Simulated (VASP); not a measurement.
# TlPd3 (I4/mmm) in VASP: further runs

Runs on TlPd3. Level: PBEsol. Tasks: single point.

Everything below comes from runs of VASP 6.6.1. Logs are shortened: lines on timing, memory, paths and dates and some standing lists are left out, and cuts for length are marked.

## 1. The cell of the first run

The structure is tetragonal, space group I4/mmm (No. 139). The conventional cell has a = 4.042 Å, b = 4.042 Å, c = 7.408 Å, α = 90.00°, β = 90.00°, γ = 90.00°. Within 3.8 Å of Tl (site symmetry 4/mmm) lie 14 Pd at 2.74 to 3.70 Å. Within 3.8 Å of Pd (site symmetry -4m2) lie 4 Tl at 2.74 Å and 10 Pd at 2.74 to 3.70 Å. Within 3.8 Å of Pd (site symmetry 4/mmm) lie 8 Pd at 2.74 Å and 6 Tl at 2.86 to 3.70 Å.

## 2. Single point, PBEsol (15.13 Å³/atom)

INCAR reads:

```
  PREC = Accurate
  ENCUT = 500
  EDIFF = 1E-6
  ISMEAR = 0
  SIGMA = 0.1
  LREAL = False
  LASPH = True
  NELM = 120
  ALGO = Normal
  ISIF = 2
  LWAVE = False
  LCHARG = False
  GGA = PS
  NBANDS = 30
  GGA_COMPAT = False
```

KPOINTS reads:

```
regular mesh
0
Gamma
  14 14 14
```

POSCAR reads:

```
TlPd3
1.0
   -2.0210943523      2.0210943523      3.7041241949
    2.0210943523     -2.0210943523      3.7041241949
    2.0210943523      2.0210943523     -3.7041241949
Tl Pd
1 3
Direct
    0.0000000000      0.0000000000      0.0000000000
    0.7500000000      0.2500000000      0.5000000000
    0.2500000000      0.7500000000      0.5000000000
    0.5000000000      0.5000000000      0.0000000000
```

Potentials or basis: VASP PAW PBE potentials, release 64 (Tl_d, Pd).

Started as:

```console
> cat potpaw_PBE.64/Tl_d/POTCAR potpaw_PBE.64/Pd/POTCAR > POTCAR
> mpirun -np 1 vasp_std > vasp.out
```

OUTCAR:

```text
PREC = Accurate
   ENCUT = 500
   EDIFF = 1E-6
   ISMEAR = 0
   LREAL = False
   LASPH = True
   NELM = 120
   ISIF = 2
   GGA = PS

 ion  position               nearest neighbor table
   1  0.000  0.000  0.000-   2 2.74   3 2.74   2 2.74   3 2.74   2 2.74   3 2.74   2 2.74   3 2.74
                             4 2.86   4 2.86   4 2.86   4 2.86   4 3.70   4 3.70
   2  0.750  0.250  0.500-   4 2.74   1 2.74   4 2.74   1 2.74   1 2.74   4 2.74   1 2.74   4 2.74
                             3 2.86   3 2.86   3 2.86   3 2.86
   3  0.250  0.750  0.500-   1 2.74   4 2.74   1 2.74   4 2.74   1 2.74   4 2.74   1 2.74   4 2.74
                             2 2.86   2 2.86   2 2.86   2 2.86
   4  0.500  0.500  0.000-   3 2.74   2 2.74   3 2.74   2 2.74   2 2.74   3 2.74   2 2.74   3 2.74
                             1 2.86   1 2.86   1 2.86   1 2.86   1 3.70   1 3.70

  LATTYP: Found a body centered tetragonal cell.
 ALAT       =     4.0421887046
 C/A-ratio  =     1.8327319507

  Lattice vectors:

 A1 = (  -2.0210943523,   2.0210943523,   3.7041241949)
 A2 = (   2.0210943523,  -2.0210943523,   3.7041241949)
 A3 = (   2.0210943523,   2.0210943523,  -3.7041241949)

Analysis of symmetry for initial positions (statically):
=====================================================================
 Subroutine PRICEL returns:
 Original cell was already a primitive cell.

 Routine SETGRP: Setting up the symmetry group for a
 body centered tetragonal supercell.

 Subroutine GETGRP returns: Found 16 space group operations
 (whereof 16 operations were pure point group operations)
 out of a pool of 16 trial point group operations.

The static configuration has the point symmetry D_4h.

Analysis of symmetry for dynamics (positions and initial velocities):
=====================================================================
 Subroutine PRICEL returns:
 Original cell was already a primitive cell.

 Routine SETGRP: Setting up the symmetry group for a
 body centered tetragonal supercell.

 Subroutine GETGRP returns: Found 16 space group operations
 (whereof 16 operations were pure point group operations)
 out of a pool of 16 trial point group operations.

The dynamic configuration has the point symmetry D_4h.

 Subroutine INISYM returns: Found 16 space group operations
 (whereof 16 operations are pure point group operations),
 and found     1 'primitive' translations

----------------------------------------------------------------------------------------

[... 96 lines left out ...]
   EDIFF  = 0.1E-05   stopping-criterion for ELM
   LREAL  =      F    real-space projection
   EDIFFG = 0.1E-04   stopping-criterion for IOM
   NSW    =      0    number of steps for IOM
   IBRION =     -1    ionic relax: 0-MD 1-quasi-New 2-CG
   NFREE  =      0    steps in history (QN), initial steepest desc. (CG)
   ISIF   =      2    stress and relaxation
   ISYM   =      2    0-nonsym 1-usesym 2-fastsym
   POTIM  = 0.5000    time-step for ionic-motion
   TEBEG  =    0.0;   TEEND  =   0.0 temperature during run
   PSTRESS=    0.0 pullay stress
   NELECT =      43.0000    total number of electrons
   NUPDOWN=      -1.0000    fix difference up-down
   EMIN   =  10.00;   EMAX   =-10.00  energy-range for DOS
   EFERMI =   0.00;   METHOD = LEGACY
   ISMEAR =     0;   SIGMA  =   0.10  broadening in eV -4-tet -1-fermi 0-gaus
   EFERMI_NEDOS =   21; number of points for ismear=-14 and -15
   IALGO  =     38    algorithm
   IMIX   =      4    mixing-type and parameters
     AMIX     =   0.40;   BMIX     =  1.00
     AMIX_MAG =   1.60;   BMIX_MAG =  1.00
  volume/ion in A,a.u.               =      15.13       102.11
  Fermi-wavevector in a.u.,A,eV,Ry     =   1.460802  2.760516 29.034058  2.133943
  Thomas-Fermi vector in A             =   2.577209
   LORBIT       =      0    0 simple, 1 ext, 2 COOP (PROOUT), +10 PAW based schemes
   GGA     = PS    functional components
   LHFCALC =     F    Hartree Fock is set to
   AEXX    =    0.0000 exact exchange contribution
   IVDW    =     0    specifies the selected vdW correction
   LEPSILON=     F    determine dielectric tensor
   LRPA    =     F    only Hartree local field effects (RPA)
 non-spin polarized calculation
 Gauss-broadening in eV      SIGMA  =   0.10
  energy-cutoff  :      500.00
  volume of cell :       60.52
 maximum number of plane-waves:      1567
 NGX is ok and might be reduce to    36
   NGX = 17   NGY = 17   NGZ = 17

 number of electron      42.9999996 magnetization

 Free energy of the ion-electron system (eV)
  ---------------------------------------------------
  ext. energy  EPLUGINS =         0.00000000
  ---------------------------------------------------
  free energy    TOTEN  =       -21.28000233 eV

  energy without entropy =      -21.27276962  energy(sigma->0) =      -21.27638597

 E-fermi :  10.8238     XC(G=0): -13.3915

 val. band max:       10.8115746821   @ k =   0.4286   0.2143   0.1429
 cond. band min:      10.8259999543   @ k =   0.3571   0.2857   0.0000
 fundamental gap:      0.0144252721
 Fermi energy:        10.8238180583

 k-point     1 :       0.0000    0.0000    0.0000
  band No.  band energies     occupation
      1      -0.7767      2.00000
      2      -0.7605      2.00000
      3      -0.7365      2.00000
      4      -0.6988      2.00000
      5      -0.6988      2.00000
      6       0.7756      2.00000
[... 781 lines left out ...]
     29      22.5173      0.00000
     30      22.9188      0.00000

 [... further k-points ...]

------------------------ aborting loop because EDIFF is reached ----------------------------------------

  FORCE on cell =-STRESS in cart. coord.  units (eV):
  Direction    XX          YY          ZZ          XY          YZ          ZX
  --------------------------------------------------------------------------------------
  -------------------------------------------------------------------------------------
  Total        4.5967676      4.5967676      4.6399671      0.0000000      0.0000000      0.0000000
  in kB      121.6870658    121.6870658    122.8306570      0.0000000      0.0000000      0.0000000
  external PRESSURE =     122.0682629 kB  Pullay stress =       0.0000000 kB

 VOLUME and BASIS-vectors are now :
 -----------------------------------------------------------------------------
  energy-cutoff  :      500.00
  volume of cell :       60.52
      direct lattice vectors                 reciprocal lattice vectors
    -2.021094352  2.021094352  3.704124195     0.000000000  0.247390726  0.134984675
     2.021094352 -2.021094352  3.704124195     0.247390726  0.000000000  0.134984675
     2.021094352  2.021094352 -3.704124195     0.247390726  0.247390726  0.000000000

 POSITION                                       TOTAL-FORCE (eV/Angst)
 -----------------------------------------------------------------------------------
      0.00000      0.00000      0.00000        -0.000000     -0.000000      0.000000
      0.00000      2.02109      1.85206         0.000000      0.000000     -0.000000
      2.02109      0.00000      1.85206         0.000000     -0.000000     -0.000000
      0.00000      0.00000      3.70412        -0.000000     -0.000000      0.000000
 -----------------------------------------------------------------------------------
    total drift:                               -0.000000      0.000000      0.000000

  FREE ENERGIE OF THE ION-ELECTRON SYSTEM (eV)
  ---------------------------------------------------
  free  energy   TOTEN  =       -21.2800023252 eV

  energy  without entropy=      -21.2727696205  energy(sigma->0) =      -21.27638597
```

OSZICAR:

```text
N       E                     dE             d eps       ncg     rms          rms(c)
DAV:   1     0.280322913123E+03    0.28032E+03   -0.21587E+04 14688   0.136E+03
DAV:   2    -0.144489955488E+02   -0.29477E+03   -0.28169E+03 15580   0.338E+02
DAV:   3    -0.220554977044E+02   -0.76065E+01   -0.75456E+01 16888   0.575E+01
DAV:   4    -0.221090821358E+02   -0.53584E-01   -0.53575E-01 16248   0.477E+00
DAV:   5    -0.221098725470E+02   -0.79041E-03   -0.79040E-03 17004   0.633E-01    0.188E+01
DAV:   6    -0.213983060781E+02    0.71157E+00   -0.17394E+00 16236   0.101E+01    0.977E+00
DAV:   7    -0.213046284131E+02    0.93678E-01   -0.26444E-01 15930   0.525E+00    0.500E+00
DAV:   8    -0.212925041289E+02    0.12124E-01   -0.16031E-01 16374   0.443E+00    0.158E+00
DAV:   9    -0.212812338590E+02    0.11270E-01   -0.55467E-02 15978   0.259E+00    0.309E-01
DAV:  10    -0.212800052194E+02    0.12286E-02   -0.46506E-03 15996   0.660E-01    0.479E-02
DAV:  11    -0.212800083835E+02   -0.31641E-05   -0.26522E-04 16854   0.129E-01    0.233E-02
DAV:  12    -0.212800021667E+02    0.62167E-05   -0.33288E-05 16620   0.585E-02    0.489E-03
DAV:  13    -0.212800023252E+02   -0.15850E-06   -0.10395E-06  9228   0.100E-02
   1 F= -.21280002E+02 E0= -.21276386E+02  d E =-.723270E-02
```

stdout:

```text
POSCAR found type information on POSCAR TlPd
 POSCAR found :  2 types and       4 ions
 scaLAPACK will be used
 -----------------------------------------------------------------------------
|                                                                             |
|                                                                             |
|     You enforced a specific xc type in the INCAR file but a different       |
|     I HOPE YOU KNOW WHAT YOU ARE DOING!                                     |
|                                                                             |
 -----------------------------------------------------------------------------

 LDA part: xc-table for (Slater+PW92), standard interpolation
 POSCAR, INCAR and KPOINTS ok, starting setup
 FFT: planning ... GRIDC
 FFT: planning ... GRID_SOFT
 FFT: planning ... GRID
 WAVECAR not read
 entering main loop
```

Run time: 3.2 min. Hardware: 1 thread of Intel Xeon 6975P-C (Granite Rapids), shared host; peak memory 0.48 GiB.

Results:

| Item | Value |
| --- | --- |
| Free energy | -21.2800 eV |
| Pressure | 12.2 GPa |
| Band gap on the k mesh | zero (an odd number of electrons rules out a gap without spin polarisation) |

Stress tensor (GPa, compression positive):
```
12.17  0.00  0.00
 0.00 12.17  0.00
 0.00  0.00 12.28
```

Caveat: the cell stands under pressure; the PAW data sets were made with another functional, which shifts forces and pressure a little; spin-orbit coupling is left out, which moves the levels of the heavy elements.

## 3. Single point, PBEsol (15.61 Å³/atom)

This run uses another cell than the first one, of 15.61 Å³/atom.

INCAR reads:

```
SYSTEM = TlPd3
  PREC = Accurate
  ENCUT = 500
  EDIFF = 1E-6
  ISMEAR = 0
  SIGMA = 0.1
  LREAL = .False.
  LASPH = .True.
  NELM = 120
  ALGO = Normal
  ISIF = 2
  LWAVE = .False.
  LCHARG = .False.
  GGA = PS
  NBANDS = 30
  GGA_COMPAT = .False.
```

KPOINTS reads:

```
regular mesh
0
Gamma
  14 14 14
  0 0 0
```

POSCAR reads:

```
TlPd3
1.0
   -2.0441128090      2.0441128090      3.7367399743
    2.0441128090     -2.0441128090      3.7367399743
    2.0441128090      2.0441128090     -3.7367399743
Tl Pd
1 3
Direct
    0.0000000000      0.0000000000      0.0000000000
    0.7500000000      0.2500000000      0.5000000000
    0.2500000000      0.7500000000      0.5000000000
    0.5000000000      0.5000000000      0.0000000000
```

Potentials or basis: VASP PAW PBE potentials, release 64 (Tl_d, Pd).

Started as:

```console
> cat potpaw_PBE.64/Tl_d/POTCAR potpaw_PBE.64/Pd/POTCAR > POTCAR
> mpirun -np 1 vasp_std > vasp.out
```

OUTCAR:

```text
SYSTEM = TlPd3
   PREC = Accurate
   ENCUT = 500
   EDIFF = 1E-6
   ISMEAR = 0
   LREAL = .False.
   LASPH = .True.
   NELM = 120
   ISIF = 2
   GGA = PS

 ion  position               nearest neighbor table
   1  0.000  0.000  0.000-   2 2.77   3 2.77   2 2.77   3 2.77   2 2.77   3 2.77   2 2.77   3 2.77
                             4 2.89   4 2.89   4 2.89   4 2.89   4 3.74   4 3.74
   2  0.750  0.250  0.500-   1 2.77   4 2.77   1 2.77   4 2.77   4 2.77   1 2.77   4 2.77   1 2.77
                             3 2.89   3 2.89   3 2.89   3 2.89
   3  0.250  0.750  0.500-   1 2.77   4 2.77   1 2.77   4 2.77   1 2.77   4 2.77   1 2.77   4 2.77
                             2 2.89   2 2.89   2 2.89   2 2.89
   4  0.500  0.500  0.000-   2 2.77   3 2.77   2 2.77   3 2.77   3 2.77   2 2.77   3 2.77   2 2.77
                             1 2.89   1 2.89   1 2.89   1 2.89   1 3.74   1 3.74

  LATTYP: Found a body centered tetragonal cell.
 ALAT       =     4.0882256180
 C/A-ratio  =     1.8280497817

  Lattice vectors:

 A1 = (  -2.0441128090,   2.0441128090,   3.7367399743)
 A2 = (   2.0441128090,  -2.0441128090,   3.7367399743)
 A3 = (   2.0441128090,   2.0441128090,  -3.7367399743)

Analysis of symmetry for initial positions (statically):
=====================================================================
 Subroutine PRICEL returns:
[... 180 lines left out ...]
 Fermi energy:        10.2896947829

 k-point     1 :       0.0000    0.0000    0.0000
  band No.  band energies     occupation
      1      -1.1921      2.00000
      2      -1.1681      2.00000
      3      -1.1479      2.00000
      4      -1.1256      2.00000
      5      -1.1256      2.00000
      6       0.5110      2.00000
[... 781 lines left out ...]
     29      21.7298      0.00000
     30      22.1058      0.00000

 [... further k-points ...]

------------------------ aborting loop because EDIFF is reached ----------------------------------------

  FORCE on cell =-STRESS in cart. coord.  units (eV):
  Direction    XX          YY          ZZ          XY          YZ          ZX
  --------------------------------------------------------------------------------------
  -------------------------------------------------------------------------------------
  Total        2.1444820      2.1444820      2.1827066      0.0000000      0.0000000      0.0000000
  in kB       55.0136435     55.0136435     55.9942402      0.0000000      0.0000000      0.0000000
  external PRESSURE =      55.3405091 kB  Pullay stress =       0.0000000 kB

 VOLUME and BASIS-vectors are now :
 -----------------------------------------------------------------------------
  energy-cutoff  :      500.00
  volume of cell :       62.45
      direct lattice vectors                 reciprocal lattice vectors
    -2.044112809  2.044112809  3.736739974     0.000000000  0.244604895  0.133806474
     2.044112809 -2.044112809  3.736739974     0.244604895  0.000000000  0.133806474
     2.044112809  2.044112809 -3.736739974     0.244604895  0.244604895  0.000000000

 POSITION                                       TOTAL-FORCE (eV/Angst)
 -----------------------------------------------------------------------------------
      0.00000      0.00000      0.00000         0.000000      0.000000     -0.000000
     -0.00000      2.04411      1.86837         0.000000      0.000000     -0.000000
      2.04411     -0.00000      1.86837        -0.000000     -0.000000      0.000000
      0.00000      0.00000      3.73674         0.000000      0.000000     -0.000000
 -----------------------------------------------------------------------------------
    total drift:                               -0.000000      0.000000      0.000000

  FREE ENERGIE OF THE ION-ELECTRON SYSTEM (eV)
  ---------------------------------------------------
  free  energy   TOTEN  =       -21.3866135148 eV

  energy  without entropy=      -21.3790592305  energy(sigma->0) =      -21.38283637
```

OSZICAR:

```text
N       E                     dE             d eps       ncg     rms          rms(c)
DAV:   1     0.277304448325E+03    0.27730E+03   -0.21502E+04 14688   0.135E+03
DAV:   2    -0.146852371424E+02   -0.29199E+03   -0.27870E+03 15602   0.334E+02
DAV:   3    -0.221416776813E+02   -0.74564E+01   -0.73975E+01 16780   0.564E+01
DAV:   4    -0.221943350685E+02   -0.52657E-01   -0.52648E-01 16240   0.469E+00
DAV:   5    -0.221951236188E+02   -0.78855E-03   -0.78854E-03 16988   0.628E-01    0.171E+01
DAV:   6    -0.214974912210E+02    0.69763E+00   -0.18182E+00 16236   0.102E+01    0.883E+00
DAV:   7    -0.214111572262E+02    0.86334E-01   -0.25574E-01 15918   0.509E+00    0.485E+00
DAV:   8    -0.213996513329E+02    0.11506E-01   -0.16122E-01 16272   0.438E+00    0.163E+00
DAV:   9    -0.213879357044E+02    0.11716E-01   -0.60038E-02 15954   0.263E+00    0.336E-01
DAV:  10    -0.213866187879E+02    0.13169E-02   -0.49286E-03 15960   0.680E-01    0.495E-02
DAV:  11    -0.213866200155E+02   -0.12276E-05   -0.28914E-04 16812   0.133E-01    0.237E-02
DAV:  12    -0.213866133062E+02    0.67094E-05   -0.35662E-05 16500   0.592E-02    0.481E-03
DAV:  13    -0.213866135148E+02   -0.20868E-06   -0.11054E-06  9498   0.103E-02
   1 F= -.21386614E+02 E0= -.21382836E+02  d E =-.755428E-02
```

Run time: 3 min. Hardware: 1 thread of Intel Xeon 6975P-C (Granite Rapids), shared host; peak memory 0.49 GiB.

Results:

```yaml
Free_energy: -21.3866 eV
Pressure: 5.5 GPa
Band_gap_on_the_k_mesh: zero (an odd number of electrons rules out a gap without spin polarisation)
```

Caveat: the cell stands under pressure; the PAW data sets were made with another functional, which shifts forces and pressure a little; spin-orbit coupling is left out, which moves the levels of the heavy elements.

[end of part 1 of 2]
